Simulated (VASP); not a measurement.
## ZrSe2: what moves the LDA gap besides the functional

How far does the LDA gap of ZrSe2 depend on cutoff, mesh and cell? The starting structure is a cell with measured lattice constants from the literature and the atomic positions of a computed structure of the Materials Project. Cell and atoms stay as given unless a step says otherwise.

Calculated with VASP 6.6.1; Kohn-Sham DFT with plane waves and PAW; LDA.

## 1. Set-up

Symmetry: P-3m1, No. 164, trigonal system. Conventional cell: a = 3.766 Å, b = 3.766 Å, c = 6.150 Å, α = 90.00°, β = 90.00°, γ = 120.00°. Nearest to Zr lie 6 Se at 2.64 Å. Nearest to Se lie 3 Zr at 2.64 Å. Farther neighbours and most contacts between anions are not listed.

## 2. Reference bands

Contents of INCAR:

```
SYSTEM = ZrSe2
PREC = Accurate
ENCUT = 350
EDIFF = 1E-06
NELM = 100
ISMEAR = 0
SIGMA = 0.03
LREAL = .FALSE.
ALGO = Normal
GGA = CA
NBANDS = 25
LORBIT = 11
LWAVE = .FALSE.
LCHARG = .FALSE.
KPAR = 4
LASPH = .TRUE.
```

Contents of POSCAR:

```
ZrSe2
1.0
    3.7660001426      0.0000000000      0.0000000000
   -1.8830000713      3.2614517942      0.0000000000
    0.0000000000      0.0000000000      6.1500000000
Zr Se
1 2
Direct
    0.0000000000      0.0000000000      0.0000000000
    0.3333333333      0.6666666667      0.2441175900
    0.6666666667      0.3333333333      0.7558824100
```

Contents of KPOINTS:

```
Automatic mesh
0
Gamma
6 6 4
0 0 0
```

Contents of KPOINTS_OPT:

```
Line mode
10
Line-mode
Reciprocal
  0.00000000   0.00000000   0.00000000 GAMMA
  0.50000000   0.00000000   0.00000000 M

  0.50000000   0.00000000   0.00000000 M
  0.33333333   0.33333333   0.00000000 K

  0.33333333   0.33333333   0.00000000 K
  0.00000000   0.00000000   0.00000000 GAMMA

  0.00000000   0.00000000   0.00000000 GAMMA
  0.00000000   0.00000000   0.50000000 A

  0.00000000   0.00000000   0.50000000 A
  0.50000000   0.00000000   0.50000000 L

  0.50000000   0.00000000   0.50000000 L
  0.33333333   0.33333333   0.50000000 H

  0.33333333   0.33333333   0.50000000 H
  0.00000000   0.00000000   0.50000000 A

  0.50000000   0.00000000   0.50000000 L
  0.50000000   0.00000000   0.00000000 M

  0.33333333   0.33333333   0.00000000 K
  0.33333333   0.33333333   0.50000000 H
```

PAW data sets: Zr_sv and Se (LDA family, release 64).

Run with:

```sh
$ mpirun -np 4 vasp_std
```

What it wrote:

```text
[banner, memory and clock lines left out]
running    4 mpi-ranks, on    1 nodes
 distrk:  each k-point on    1 cores,    4 groups
 distr:  one band on    1 cores,    1 groups

 POSCAR found type information on POSCAR ZrSe
 POSCAR found :  2 types and       3 ions
 LDA part: xc-table for (Slater(with rela. corr.)+CA(PZ))
 , standard interpolation
 POSCAR, INCAR and KPOINTS ok, starting setup
 FFT: planning ... GRIDC
 FFT: planning ... GRID_SOFT
 FFT: planning ... GRID
 WAVECAR not read
 entering main loop
       N       E                     dE             d eps       ncg     rms          rms(c)
DAV:   1     0.116762177465E+03    0.11676E+03   -0.90318E+03  1216   0.648E+02
DAV:   2    -0.162388225060E+02   -0.13300E+03   -0.12811E+03  1518   0.189E+02
DAV:   3    -0.230028047006E+02   -0.67640E+01   -0.66983E+01  1780   0.372E+01
DAV:   4    -0.231520567365E+02   -0.14925E+00   -0.14912E+00  1623   0.497E+00
DAV:   5    -0.231538355321E+02   -0.17788E-02   -0.17787E-02  1581   0.478E-01    0.147E+01
DAV:   6    -0.216653914784E+02    0.14884E+01   -0.35387E+00  1312   0.889E+00    0.592E+00
DAV:   7    -0.215806300446E+02    0.84761E-01   -0.27264E-01  1373   0.261E+00    0.280E+00
DAV:   8    -0.215703255972E+02    0.10304E-01   -0.47721E-02  1499   0.105E+00    0.385E-01
DAV:   9    -0.215692838885E+02    0.10417E-02   -0.57709E-03  1337   0.422E-01    0.200E-01
DAV:  10    -0.215692775905E+02    0.62980E-05   -0.56232E-04  1509   0.120E-01    0.734E-02
DAV:  11    -0.215692685560E+02    0.90345E-05   -0.20043E-05  1388   0.245E-02    0.245E-02
DAV:  12    -0.215692696499E+02   -0.10938E-05   -0.64249E-06  1437   0.123E-02    0.549E-03
DAV:  13    -0.215692696657E+02   -0.15801E-07   -0.17722E-07   751   0.189E-03
   1 F= -.21569270E+02 E0= -.21569270E+02  d E =-.706196E-17
 Start KPOINTS_OPT (optional k-point list driver)
k-point batch [1-24\90]
       N       E                     dE             ncg
DAV:   1    -0.244684769673E+04   -0.15587E+05     1224
DAV:   2    -0.555824055949E+04   -0.31114E+04     1486
DAV:   3    -0.570557815304E+04   -0.14734E+03     1808
DAV:   4    -0.570887585443E+04   -0.32977E+01     1536
DAV:   5    -0.570892163984E+04   -0.45785E-01     1665
DAV:   6    -0.570892220212E+04   -0.56228E-03     1606
DAV:   7    -0.570892221454E+04   -0.12421E-04     1429
DAV:   8    -0.570892221501E+04   -0.46688E-06     1019
[...]
k-point batch [73-90\90]
       N       E                     dE             ncg
DAV:   1     0.594680011065E+03   -0.14188E+05      924
DAV:   2    -0.166116175354E+04   -0.22558E+04     1108
DAV:   3    -0.177130010277E+04   -0.11014E+03     1401
DAV:   4    -0.177400112756E+04   -0.27010E+01     1136
DAV:   5    -0.177403545370E+04   -0.34326E-01     1215
DAV:   6    -0.177403582653E+04   -0.37284E-03     1191
DAV:   7    -0.177403583510E+04   -0.85713E-05     1052
DAV:   8    -0.177403583539E+04   -0.28016E-06      837
```

The job ended after 22 s (4 MPI ranks of AMD EPYC 7R43, shared host; peak memory 0.52 GiB).

The logs omit lines about the potential files and the build; timing stands in the text.

Parts of OUTCAR (step 2):

```text
ion  position               nearest neighbor table
   1  0.000  0.000  0.000-   2 2.64   3 2.64   3 2.64   2 2.64   3 2.64   2 2.64
   2  0.333  0.667  0.244-   1 2.64   1 2.64   1 2.64
   3  0.667  0.333  0.756-   1 2.64   1 2.64   1 2.64

  LATTYP: Found a hexagonal cell.
 ALAT       =     3.7660001426
 C/A-ratio  =     1.6330323333

 Subroutine GETGRP returns: Found 12 space group operations
 (whereof 12 operations were pure point group operations)

The static configuration has the point symmetry D_3d.

 Found     24 irreducible k-points:

   k-points           NKPTS =     24   k-points in BZ     NKDIM =     24   number of bands    NBANDS=     25

   dimension x,y,z NGX =    24 NGY =   24 NGZ =   40
   dimension x,y,z NGXF=    48 NGYF=   48 NGZF=   80

   ENCUT  =  350.0 eV  25.72 Ry    5.07 a.u.   5.74  5.74  9.38*2*pi/ulx,y,z

   NELECT =      24.0000    total number of electrons

 k-points in reciprocal lattice and weights: Automatic mesh
   0.00000000  0.00000000  0.00000000       0.007
   0.16666667 -0.00000000  0.00000000       0.042
   0.33333333  0.00000000  0.00000000       0.042
   0.50000000  0.00000000  0.00000000       0.021
   0.16666667  0.16666667  0.00000000       0.042
   0.33333333  0.16666667  0.00000000       0.083
   0.33333333  0.33333333  0.00000000       0.014
   0.00000000  0.00000000  0.25000000       0.014
   0.16666667 -0.00000000  0.25000000       0.042
[...]
0.33333333  0.16666667  0.50000000       0.083
   0.33333333  0.33333333  0.50000000       0.014

 average (electrostatic) potential at core
       1 -79.5565       2 -59.3400       3 -59.3400

 E-fermi :   4.5248

 k-point     1 :       0.0000    0.0000    0.0000
  band No.  band energies     occupation
    ...
      8       1.4493      2.00000
      9       1.4493      2.00000
     10       4.3374      2.00000
     11       4.3374      2.00000
     12       4.3593      2.00000
     13       5.3404      0.00000
     14       5.3404      0.00000
     15       6.0061      0.00000
     16       8.9973      0.00000
     17       8.9973      0.00000
    ...

 k-point     2 :       0.1667   -0.0000    0.0000
  band No.  band energies     occupation
    ...
      8       1.1434      2.00000
      9       1.6023      2.00000
     10       2.5963      2.00000
     11       3.5629      2.00000
     12       4.2726      2.00000
     13       5.3976      0.00000
     14       6.1476      0.00000
     15       6.3930      0.00000
     16       8.3718      0.00000
     17       8.9330      0.00000
    ...

 k-point     3 :       0.3333    0.0000    0.0000
  band No.  band energies     occupation
    ...
      8       0.9688      2.00000
      9       1.2010      2.00000
     10       1.7671      2.00000
     11       3.0244      2.00000
     12       3.1354      2.00000
     13       5.0874      0.00000
     14       6.6985      0.00000
     15       7.0304      0.00000
     16       9.1111      0.00000
     17       9.3668      0.00000
    ...

  Total       -0.0665270     -0.0665270      0.9342066     -0.0000000      0.0000000      0.0000000
  in kB       -1.4110492     -1.4110492     19.8146810     -0.0000000      0.0000000      0.0000000
  external PRESSURE =       5.6641942 kB  Pullay stress =       0.0000000 kB

  energy-cutoff  :      350.00
  volume of cell :       75.54
      direct lattice vectors                 reciprocal lattice vectors
     3.766000143  0.000000000  0.000000000     0.265533713  0.153305961  0.000000000
    -1.883000071  3.261451794  0.000000000     0.000000000  0.306611921  0.000000000
     0.000000000  0.000000000  6.150000000     0.000000000  0.000000000  0.162601626

 POSITION                                       TOTAL-FORCE (eV/Angst)
 -----------------------------------------------------------------------------------
      0.00000      0.00000      0.00000         0.000000      0.000000      0.000000
     -0.00000      2.17430      1.50132        -0.000000      0.000000      0.572120
      1.88300      1.08715      4.64868         0.000000     -0.000000     -0.572120
 -----------------------------------------------------------------------------------
    total drift:                               -0.000000      0.000000      0.000000

  FREE ENERGIE OF THE ION-ELECTRON SYSTEM (eV)
  ---------------------------------------------------
  free  energy   TOTEN  =       -21.5692696657 eV

  energy  without entropy=      -21.5692696657  energy(sigma->0) =      -21.56926967

 total charge
# of ion       s       p       d       tot
------------------------------------------
    1        2.176   6.016   1.534   9.726
    2        1.465   2.425   0.031   3.920
    3        1.465   2.425   0.031   3.920
--------------------------------------------------
tot          5.105  10.865   1.595  17.565

[... 3 further parts left out ...]
```

Spin-orbit coupling is off here; it would split degenerate levels.

The reference gap is 0.333 eV.

## 3. Bands with cell and atoms relaxed by LDA

Against step 2 the input has another starting structure. The cell comes from a relaxation at this level, not shown (70.30 Å³).

INCAR is that of step 2.

Contents of POSCAR:

```
ZrSe2
1.0
    3.6976700110      0.0000000000      0.0000000000
   -1.8488350055      3.2022761644      0.0000000000
    0.0000000000      0.0000000000      5.9370306442
Zr Se
1 2
Direct
    0.0000000000      0.0000000000      0.0000000000
    0.3333333333      0.6666666667      0.2671849342
    0.6666666667      0.3333333333      0.7328150658
```

KPOINTS is that of step 2.

KPOINTS_OPT is that of step 2.

Run with:

```sh
$ mpirun -np 4 vasp_std
```

What it wrote:

```text
[... set-up lines as in an earlier step ...]
 entering main loop
       N       E                     dE             d eps       ncg     rms          rms(c)
DAV:   1     0.116907807333E+03    0.11691E+03   -0.91402E+03  1208   0.655E+02
DAV:   2    -0.167324342872E+02   -0.13364E+03   -0.12879E+03  1506   0.191E+02
DAV:   3    -0.229689236270E+02   -0.62365E+01   -0.61794E+01  1795   0.366E+01
DAV:   4    -0.231186673302E+02   -0.14974E+00   -0.14963E+00  1606   0.478E+00
[...]
DAV:  11    -0.216304008941E+02    0.42273E-04   -0.27959E-04  1309   0.732E-02    0.306E-02
DAV:  12    -0.216304018292E+02   -0.93509E-06   -0.10580E-05  1522   0.170E-02    0.119E-02
DAV:  13    -0.216304018658E+02   -0.36650E-07   -0.20494E-06  1303   0.729E-03
   1 F= -.21630402E+02 E0= -.21630226E+02  d E =-.352644E-03
 Start KPOINTS_OPT (optional k-point list driver)
k-point batch [1-24\90]
       N       E                     dE             ncg
DAV:   1    -0.201477775470E+04   -0.14826E+05     1208
DAV:   2    -0.510775289768E+04   -0.30930E+04     1486
DAV:   3    -0.525389775364E+04   -0.14614E+03     1785
DAV:   4    -0.525752926172E+04   -0.36315E+01     1536
DAV:   5    -0.525757694722E+04   -0.47685E-01     1597
DAV:   6    -0.525757807095E+04   -0.11237E-02     1592
DAV:   7    -0.525757810655E+04   -0.35596E-04     1418
DAV:   8    -0.525757810811E+04   -0.15596E-05     1152
DAV:   9    -0.525757810817E+04   -0.59834E-07      957
[...]
k-point batch [73-90\90]
       N       E                     dE             ncg
DAV:   1     0.899075596462E+03   -0.14536E+05      916
DAV:   2    -0.139072149635E+04   -0.22898E+04     1132
DAV:   3    -0.149258392575E+04   -0.10186E+03     1323
DAV:   4    -0.149586477821E+04   -0.32809E+01     1136
DAV:   5    -0.149590541677E+04   -0.40639E-01     1194
DAV:   6    -0.149590636345E+04   -0.94668E-03     1173
DAV:   7    -0.149590639292E+04   -0.29463E-04     1095
DAV:   8    -0.149590639402E+04   -0.11053E-05      813
DAV:   9    -0.149590639406E+04   -0.35282E-07      688
```

The job ended after 21 s (4 MPI ranks; peak memory 0.53 GiB; 82 s of CPU time).

Parts of OUTCAR (step 3):

```text
  Total       -0.0889015     -0.0889015     -0.1007604      0.0000000      0.0000000      0.0000000
  in kB       -2.0261127     -2.0261127     -2.2963834      0.0000000      0.0000000      0.0000000
  external PRESSURE =      -2.1162029 kB  Pullay stress =       0.0000000 kB

 POSITION                                       TOTAL-FORCE (eV/Angst)
 -----------------------------------------------------------------------------------
      0.00000      0.00000      0.00000        -0.000000      0.000000     -0.000000
     -0.00000      2.13485      1.58629         0.000000     -0.000000      0.004282
      1.84884      1.06743      4.35075        -0.000000      0.000000     -0.004282
 -----------------------------------------------------------------------------------
    total drift:                               -0.000000     -0.000000     -0.000000

  FREE ENERGIE OF THE ION-ELECTRON SYSTEM (eV)
  ---------------------------------------------------
  free  energy   TOTEN  =       -21.6304018658 eV

  energy  without entropy=      -21.6300492221  energy(sigma->0) =      -21.63022554

[... 1 part as in an earlier step ...]

[... 2 further parts left out ...]
[key lines of the parts left out:]
E-fermi :   5.2755
```

With cell and atoms relaxed by LDA there is no gap to read, since by its occupations the run counts as a metal (its levels may still leave one).

## 4. Bands with no band path

Against step 2 the input has no band path (also changed: NBANDS).

Edit INCAR of step 3 so:

```diff
@@ -10,3 +10,3 @@
 GGA = CA
-NBANDS = 25
+NBANDS = 18
 LORBIT = 11
```

Contents of POSCAR:

```
ZrSe2
1.0
    3.7660001426      0.0000000000      0.0000000000
   -1.8830000713      3.2614517942      0.0000000000
    0.0000000000      0.0000000000      6.1500000000
Zr Se
1 2
Direct
    0.0000000000      0.0000000000      0.0000000000
    0.3333333333      0.6666666667      0.2441175900
    0.6666666667      0.3333333333      0.7558824100
```

KPOINTS is that of step 3.

Run with:

```sh
$ mpirun -np 4 vasp_std
```

What it wrote:

```text
[... set-up lines as in an earlier step ...]
 entering main loop
       N       E                     dE             d eps       ncg     rms          rms(c)
DAV:   1     0.130578888524E+03    0.13058E+03   -0.94448E+03   864   0.898E+02
DAV:   2    -0.159491869037E+02   -0.14653E+03   -0.14380E+03  1140   0.245E+02
DAV:   3    -0.230142064748E+02   -0.70650E+01   -0.70379E+01  1400   0.490E+01
DAV:   4    -0.231504624648E+02   -0.13626E+00   -0.13616E+00  1204   0.613E+00
[...]
DAV:  11    -0.215692699213E+02    0.20770E-04   -0.35515E-05  1150   0.447E-02    0.228E-02
DAV:  12    -0.215692697517E+02    0.16952E-06   -0.10630E-05  1046   0.186E-02    0.752E-03
DAV:  13    -0.215692696601E+02    0.91612E-07   -0.45368E-07   566   0.360E-03
   1 F= -.21569270E+02 E0= -.21569270E+02  d E =-.125277E-15
```

Wall time 6.2 s (4 MPI ranks); peak memory 0.46 GiB.

OUTCAR, selected parts (step 4):

```text
  Total       -0.0670282     -0.0670282      0.9321659     -0.0000000      0.0000000      0.0000000
  in kB       -1.4216803     -1.4216803     19.7713974     -0.0000000      0.0000000      0.0000000
  external PRESSURE =       5.6426789 kB  Pullay stress =       0.0000000 kB

 POSITION                                       TOTAL-FORCE (eV/Angst)
 -----------------------------------------------------------------------------------
      0.00000      0.00000      0.00000         0.000000      0.000000      0.000000
     -0.00000      2.17430      1.50132         0.000000     -0.000000      0.572351
      1.88300      1.08715      4.64868        -0.000000      0.000000     -0.572351
 -----------------------------------------------------------------------------------
    total drift:                               -0.000000      0.000000      0.000000

  FREE ENERGIE OF THE ION-ELECTRON SYSTEM (eV)
  ---------------------------------------------------
  free  energy   TOTEN  =       -21.5692696601 eV

  energy  without entropy=      -21.5692696601  energy(sigma->0) =      -21.56926966

[... 1 part as in an earlier step ...]

[... 2 further parts left out ...]
[key lines of the parts left out:]
E-fermi :   4.5557
```

With no band path the gap is 0.357 eV, +0.024 eV from the reference, read on the mesh alone.

## 5. Bands with a cutoff of 500 eV

Against step 2 the input has ENCUT = 500.

Edit INCAR of step 4 so:

```diff
@@ -2,3 +2,3 @@
 PREC = Accurate
-ENCUT = 350
+ENCUT = 500
 EDIFF = 1E-06
@@ -10,3 +10,3 @@
 GGA = CA
-NBANDS = 18
+NBANDS = 25
 LORBIT = 11
```

POSCAR is that of step 4.

KPOINTS is that of step 4.

KPOINTS_OPT is that of step 3.

Run with:

```sh
$ mpirun -np 4 vasp_std
```

What it wrote:

```text
[... set-up lines as in an earlier step ...]
 entering main loop
       N       E                     dE             d eps       ncg     rms          rms(c)
DAV:   1     0.152393685155E+03    0.15239E+03   -0.11010E+04  1200   0.846E+02
DAV:   2    -0.139974509121E+02   -0.16639E+03   -0.16038E+03  1475   0.218E+02
DAV:   3    -0.228840338039E+02   -0.88866E+01   -0.87942E+01  1824   0.447E+01
DAV:   4    -0.231542925459E+02   -0.27026E+00   -0.26990E+00  1599   0.626E+00
[...]
DAV:  11    -0.215721221102E+02    0.98964E-05   -0.20726E-05  1423   0.256E-02    0.246E-02
DAV:  12    -0.215721235296E+02   -0.14193E-05   -0.68289E-06  1446   0.132E-02    0.547E-03
DAV:  13    -0.215721235177E+02    0.11901E-07   -0.18207E-07   745   0.202E-03
   1 F= -.21572124E+02 E0= -.21572124E+02  d E =-.285349E-16
 Start KPOINTS_OPT (optional k-point list driver)
k-point batch [1-24\90]
       N       E                     dE             ncg
DAV:   1    -0.164568887824E+04   -0.16417E+05     1200
DAV:   2    -0.549960127442E+04   -0.38539E+04     1461
DAV:   3    -0.570456361293E+04   -0.20496E+03     1905
DAV:   4    -0.570969440490E+04   -0.51308E+01     1557
DAV:   5    -0.570976329907E+04   -0.68894E-01     1669
DAV:   6    -0.570976399940E+04   -0.70033E-03     1564
DAV:   7    -0.570976402212E+04   -0.22721E-04     1483
DAV:   8    -0.570976402294E+04   -0.82509E-06     1045
[...]
k-point batch [73-90\90]
       N       E                     dE             ncg
DAV:   1     0.139135121354E+04   -0.16292E+05      900
DAV:   2    -0.144081224933E+04   -0.28322E+04     1099
DAV:   3    -0.159460375038E+04   -0.15379E+03     1506
DAV:   4    -0.159761374922E+04   -0.30100E+01     1128
DAV:   5    -0.159765949916E+04   -0.45750E-01     1253
DAV:   6    -0.159765978848E+04   -0.28932E-03     1152
DAV:   7    -0.159765979596E+04   -0.74784E-05     1107
DAV:   8    -0.159765979602E+04   -0.61238E-07      767
```

It took 31 s on 4 MPI ranks; peak memory 0.7 GiB; 2 min of CPU time.

[end of part 1 of 2]

[Lines on the potential files, build, host, timing and source positions are cut from VASP's logs without a mark.]

[Logs are printed without paths, hosts, clocks, repeated set-up lines and the standing remarks that a program may print on its own settings, such as how far it seeks lower states.]

[Hosts, paths, dates, database ids (printed as entryN), source tags and the programs' standing remarks are cut or masked in the printed files.]
